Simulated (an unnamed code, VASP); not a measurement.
# ZnSe (Stilleite): VASP beside the unnamed code

Aim: how closely do two programs agree when they are given the same cell, functional and k mesh? The cell is taken from a series of runs on this material, whose earlier steps may have relaxed, scaled, displaced or heated it; both programs get it as it stands.

Program: the unnamed code. Level of theory: plane waves, with VASP 6.6.1 beside it; PBE. Results are calculated unless marked as measured.

## 1. The structure

It takes space group I-4m2 (No. 119, tetragonal). The conventional cell has a = 4.069 Å, b = 4.069 Å, c = 5.675 Å, α = 90.00°, β = 90.00°, γ = 90.00°. Zn has 4 Se at 2.48 Å nearest. Nearest to Se lie 4 Zn at 2.48 Å. Farther neighbours and most contacts between anions are not listed.

## 2. The unnamed code: zone-centre phonons, PBE

The unnamed code runs on its PAW soft_1 files.

Second derivatives magnify differences that forces hide, and they need a tight electronic threshold.

input.yaml

```yaml
crystal:
  lattice:
    - [0.0, 2.8769248315, 2.8376513487]
    - [2.8769248315, 0.0, 2.8376513487]
    - [2.8769248315, 2.8769248315, 0.0]
  atoms:
    - { symbol: Zn, position: [0.0, 0.0, 0.0] }
    - { symbol: Se, position: [0.75, 0.75, 0.75] }
kpoints:
  mp_grid: { grid: [12, 12, 12] }
hamiltonian:
  xc: pbe
  pseudopotentials: { kind: paw, paw: { folder: soft_1 } }
scf:
  occupations: { method: fixed }
output:
  eigenvalues: true
phonons:
  method: dfpt
  dielectric: true
  rigid_motions: translations
```

Launch:

```sh
$ dft run input.yaml --threads 4 --pin off --max-ram 10240MiB --backend cpu --events-out ev --progress --plain --runs-dir out
```

Numbers of over 12 decimals in the logs are rounded to 6 here.

Output:

```text
Engine: dft, aarch64-unknown-linux-gnu
Pseudopotentials: kind: paw
Pseudopotential: Zn, paw, valence charge 12, recommended cutoff 420 eV (normal), soft_1/Zn.paw
Pseudopotential: Se, paw, valence charge 16, recommended cutoff 420 eV (normal), soft_1/Se.paw
Functional definition: PBE
  parameter kappa = 0.804
  parameter beta = 0.066725
  exchange = pbe_x(kappa = kappa, mu = beta*pi^2/3)
  correlation = pbe_c(beta = beta)
Crystal: 2 atoms, lattice volume = 46.973 Å³
Basis set: ecut = 420 eV, 925 PW (Γ), exchange–correlation on 60×60×60 points (8 copies of the dense FFT grid, shifted against one another)
Bands: 18, of which v1, the nominal top of the filled ones, is band 14 counted from 1 (13 counted from 0)
Symmetry: 8 space group operations
k-points: 868 of 1728 (irreducible under 1 space group operation, time reversal used)
Non-local potential: Zn, projectors of the file, l = 0: 2, l = 1: 2, l = 2: 3, l = 3: 1
Non-local potential: Se, projectors of the file, l = 0: 2, l = 1: 2, l = 2: 3, l = 3: 1
PAW form: soft (Blöchl's): semilocal exchange-correlation on the pseudo side does not see the compensation charge
PAW one-centre angular grid: Zn, 590 points (default); XC on 64 Gauss nodes
PAW one-centre angular grid: Se, 590 points (default); XC on 64 Gauss nodes
Initial density: superposition of atomic densities (chi_scale 0.1, normalization cell, long waves kept (reshape's long-wave potential 0.00 eV rms))
Initial wavefunctions: pseudopotential atomic-orbital guess
Functional: x = pbe(κ = 0.804, μ = 0.219515), c = pbe(β = 0.066725)
SCF iter   1: F=—  HF=-8789.891468 eV  |F-HF|=—  |Δ(HF+E_count)|=         —  Δρ=6.11e-2  dr2=1.08e0  ethr=3.10e-3  ⟨swp⟩=4.3  Hψ=75078  notcnv=0  defer=1416
preconditioner: auto → none  [insulator: Δε(μ)=0.973 eV  Ē_g=12.643 eV  n_scr=14 (ndim 8)  ℏωp=23.0 eV  f_vac=0.070  ε∞_Penn≈4.3]
SCF iter   2: F=—  HF=-8789.641989 eV  |F-HF|=—  |Δ(HF+E_count)|=   2.49e-1  Δρ=2.52e-2  dr2=2.03e-1  ethr=3.10e-3  ⟨swp⟩=3.0  Hψ=34522  notcnv=0  defer=1677
SCF iter   3: F=—  HF=-8789.553123 eV  |F-HF|=—  |Δ(HF+E_count)|=   8.89e-2  Δρ=1.21e-2  dr2=3.64e-2  ethr=7.26e-4  ⟨swp⟩=2.0  Hψ=31320  notcnv=0  defer=1668
SCF iter   4: F=—  HF=-8789.547622 eV  |F-HF|=—  |Δ(HF+E_count)|=   5.50e-3  Δρ=2.78e-3  dr2=2.10e-3  ethr=1.30e-4  ⟨swp⟩=2.0  Hψ=31306  notcnv=0  defer=1678
SCF iter   5: F=—  HF=-8789.547862 eV  |F-HF|=—  |Δ(HF+E_count)|=   2.41e-4  Δρ=1.02e-3  dr2=3.18e-4  ethr=7.52e-6  ⟨swp⟩=2.0  Hψ=25181  notcnv=0  defer=1730
SCF iter   6: F=—  HF=-8789.547953 eV  |F-HF|=—  |Δ(HF+E_count)|=   9.11e-5  Δρ=6.64e-5  dr2=1.70e-6  ethr=1.14e-6  ⟨swp⟩=2.9  Hψ=28816  notcnv=0  defer=1736
SCF iter   7: F=—  HF=-8789.547953 eV  |F-HF|=—  |Δ(HF+E_count)|=   1.39e-7  Δρ=2.95e-5  dr2=3.43e-7  ethr=6.05e-9  ⟨swp⟩=2.0  Hψ=27776  notcnv=0  defer=20
SCF iter   8: F=—  HF=-8789.547953 eV  |F-HF|=—  |Δ(HF+E_count)|=   6.67e-8  Δρ=9.55e-6  dr2=2.27e-8  ethr=1.22e-9  ⟨swp⟩=2.0  Hψ=22568  notcnv=0  defer=20
SCF iter   9: F=—  HF=-8789.547953 eV  |F-HF|=—  |Δ(HF+E_count)|=   1.97e-9  Δρ=9.27e-7  dr2=2.40e-10  ethr=8.12e-11  ⟨swp⟩=2.0  Hψ=21771  notcnv=0  defer=20
SCF iter  10: F=-8789.547953 eV  HF=-8789.547953 eV  |F-HF|=1.82e-12  |Δ(HF+E_count)|=  7.28e-11  Δρ=6.00e-8  dr2=1.26e-12  ethr=1.00e-12  ⟨swp⟩=8.5  Hψ=96236  notcnv=0
SCF 1 converged in 10 iterations: F = -8789.547953 eV  dr2 = 1.26e-12
  greatest PAW one-centre occupation: 1.000 electrons in one spin orbital (limit 2), on the Se atom at site 1 (counted from 0), in its partial waves of l = 2
NSCF: frozen V_eff on 3 k-points
DFPT response loops at Γ: preconditioner auto → none (the input reference at scf.mixing.eps_inf says where Resta's filter doesn't serve); β = 0.50; Broyden in place of MSR1
── the response to a field inside a basis, on 14×14×14 k-points: an SCF that follows is theirs, and a resumed run solves both again ──
Bands: 15, of which v1, the nominal top of the filled ones, is band 14 counted from 1 (13 counted from 0)
k-points: 735
Initial density: handed on by an earlier stage of this run
Initial wavefunctions: pseudopotential atomic-orbital guess (no wavefunctions were taken with the density)
Eigensolver: Dense (735 Hₖ)
SCF iter   1: F=—  HF=-8789.547389 eV  |F-HF|=—  |Δ(HF+E_count)|=         —  Δρ=2.54e-4  dr2=1.07e-5  ethr=1.00e-1
preconditioner: auto → none  [insulator: Δε(μ)=1.219 eV  Ē_g=9.342 eV  n_scr=14 (ndim 8)  ℏωp=23.0 eV  f_vac=0.129  ε∞_Penn≈7.1]
SCF iter   2: F=—  HF=-8789.547387 eV  |F-HF|=—  |Δ(HF+E_count)|=   2.01e-6  Δρ=2.85e-4  dr2=1.63e-5  ethr=3.84e-8
SCF iter   3: F=—  HF=-8789.547395 eV  |F-HF|=—  |Δ(HF+E_count)|=   8.70e-6  Δρ=2.55e-4  dr2=1.79e-5  ethr=3.84e-8
SCF iter   4: F=-8789.547386 eV  HF=-8789.547386 eV  |F-HF|=2.08e-8  |Δ(HF+E_count)|=   8.89e-6  Δρ=1.41e-5  dr2=4.72e-8  ethr=3.84e-8
SCF 1 converged in 4 iterations: F = -8789.547386 eV  dr2 = 4.72e-8
DFPT response loops at Γ: mixed as the last ones told, above
WARN: field response: ε∞ stands inside a basis, on 14×14×14 points; the force constants stand on the 12×12×12 k-mesh, whose period is 12.07 times the interband length at k = (0.0000, 0.0000, 0.0000), direct gap 1.128 eV, under 14: take them and everything formed from them as unconverged, and compare with a denser kpoints.mp_grid
SCF converged after 10 iterations
Free energy (F): -8789.547953 eV
Harris-Foulkes:  -8789.547953 eV  (|F-HF|=1.82e-12)
Internal energy: -8789.547953 eV  (E = F + TS)
E sigma→0 (E₀):  -8789.547953 eV
Fermi energy:    6.154743 eV
--- Per-component energies (eV) ---
  E_band       = -397.490379
  E_kinetic    = 257.442751
  E_local      = -4887.126893  (includes V_loc(G=0)·N_el)
  E_nonlocal   = 466.239382
  E_hartree    = 2257.871749
  E_xc         = -163.147967
  E_vxc        = -140.876257  (∫ρ·V_xc dr)
  E_paw        = -4028.287370  (= ΣΔE_a)
  E_vpaw       = -608.912251  (= ΣTr[D̂ρ^β])
  E_aug_tail   = -0.000619  (compensation charges beyond the density's cutoff)
  E_ewald      = -2692.538986
  E_smearing   = -0.000000  (= −TS)
  E_closure    = 0.000000  (closes the sum)
  Σ components = -8789.547953   (vs F -8789.547953, Δ=0.00e0)
--- Band table (eV; the first three rows and the last of 868) ---
  k-point 0: bands = [... 10 lower, 0.0342, 6.1069, 6.1069, 6.1547, 7.2825, 11.9372, 11.9436, 11.9436]
  k-point 1: bands = [... 10 lower, 0.0334, 5.3819, 6.0382, 6.0742, 7.8987, 11.8622, 12.0586, 12.0593]
  k-point 2: bands = [... 10 lower, 0.0322, 4.2568, 5.8622, 5.9071, 8.5604, 11.9566, 12.3207, 12.3389]
  k-point 867: bands = [... 10 lower, 0.1808, 1.0960, 5.2620, 5.3379, 8.6079, 12.4657, 12.5726, 14.5993]
--- Phonons (Γ-DFPT): 4 representative perturbations + reference, on 868 of 1728 k-points (Σ response iterations 12) ---
  k mesh reduced under 1 symmetry operation, with k and −k counted as one. Each operation leaves every solved perturbation unchanged. A smaller set is not considered because the run solves the response to a homogeneous field
  ASR residual: 4.262e-5 → 0.000e0 eV/Å²; symmetrization residual: 3.791e-6 eV/Å²
  ASR residual per site (eV/Å²): 8.68e-6 4.26e-5
  Γ frequencies (cm⁻¹): 0.00 0.00 0.00 195.03 195.73 195.73
  ε∞ (high-frequency dielectric tensor):
        7.370549    -0.000000    -0.000000
       -0.000000     7.370549    -0.000000
       -0.000000    -0.000000     7.323622
  ε⁰ (static dielectric tensor: ions relaxed, cell fixed):
       10.779105    -0.000000    -0.000000
       -0.000000    10.779105     0.000000
       -0.000000     0.000000    10.612922
  ε⁰ − ε∞ (ionic part):
        3.408556     0.000000    -0.000000
        0.000000     3.408556     0.000000
       -0.000000     0.000000     3.289300
  softest optical mode at Γ: 195.03 cm⁻¹; the repairs (sum rule, projections) moved no ω² at Γ by more than (0.49 cm⁻¹)²
  Born effective charges Z* (e; rows j = field, columns β = displacement):
    site 0:
         2.11153    0.00000   -0.00000
         0.00000    2.11153    0.00000
        -0.00000    0.00000    2.06688
    site 1:
        -2.11153   -0.00000    0.00000
        -0.00000   -2.11153   -0.00000
         0.00000   -0.00000   -2.06688
  Z* charge neutrality: 6.095e-4 e pre-enforcement
  solved inside a basis spanned on kpoints, on 14×14×14 k-points transformed towards the longest dipole: ε∞ is read to err by 2.0e-2, Z* by 1.7e-2 e (field_mesh: kpoints solves on kpoints); Z* is corrected for what the basis lacks
  optical modes at Γ without the LO–TO term, one row a degenerate level:
      ω (cm⁻¹)  modes    IR ((D/Å)²/amu)
        195.03      1             2.7555
        195.73      2             5.7517
  optical modes at Γ + LO–TO along q̂ = [1.0000, 0.0000, 0.0000]:
      ω (cm⁻¹)  modes    IR ((D/Å)²/amu)
        195.03      1             2.7555
        195.73      1             2.8758
        236.70      1             2.8758
  optical modes at Γ + LO–TO along q̂ = [0.0000, 1.0000, 0.0000]:
      ω (cm⁻¹)  modes    IR ((D/Å)²/amu)
        195.03      1             2.7555
        195.73      1             2.8758
        236.70      1             2.8758
  optical modes at Γ + LO–TO along q̂ = [0.0000, 0.0000, 1.0000]:
      ω (cm⁻¹)  modes    IR ((D/Å)²/amu)
        195.73      2             5.7517
        234.78      1             2.7555
```

Run time: 3 min. Hardware: 4 threads of Arm Neoverse V2, shared host; peak memory 3.4 GiB.

(Continued in part 2 of 3.)

[Lines on the potential files, build, host, timing and source positions are cut from VASP's logs without a mark.]

[Logs are printed without paths, hosts, clocks, repeated set-up lines and the standing remarks that a program may print on its own settings, such as how far it seeks lower states.]

[Hosts, paths, dates, database ids (printed as entryN), source tags and the programs' standing remarks are cut or masked in the printed files.]

[VASP runs that did not converge can be left out without a line of their own.]
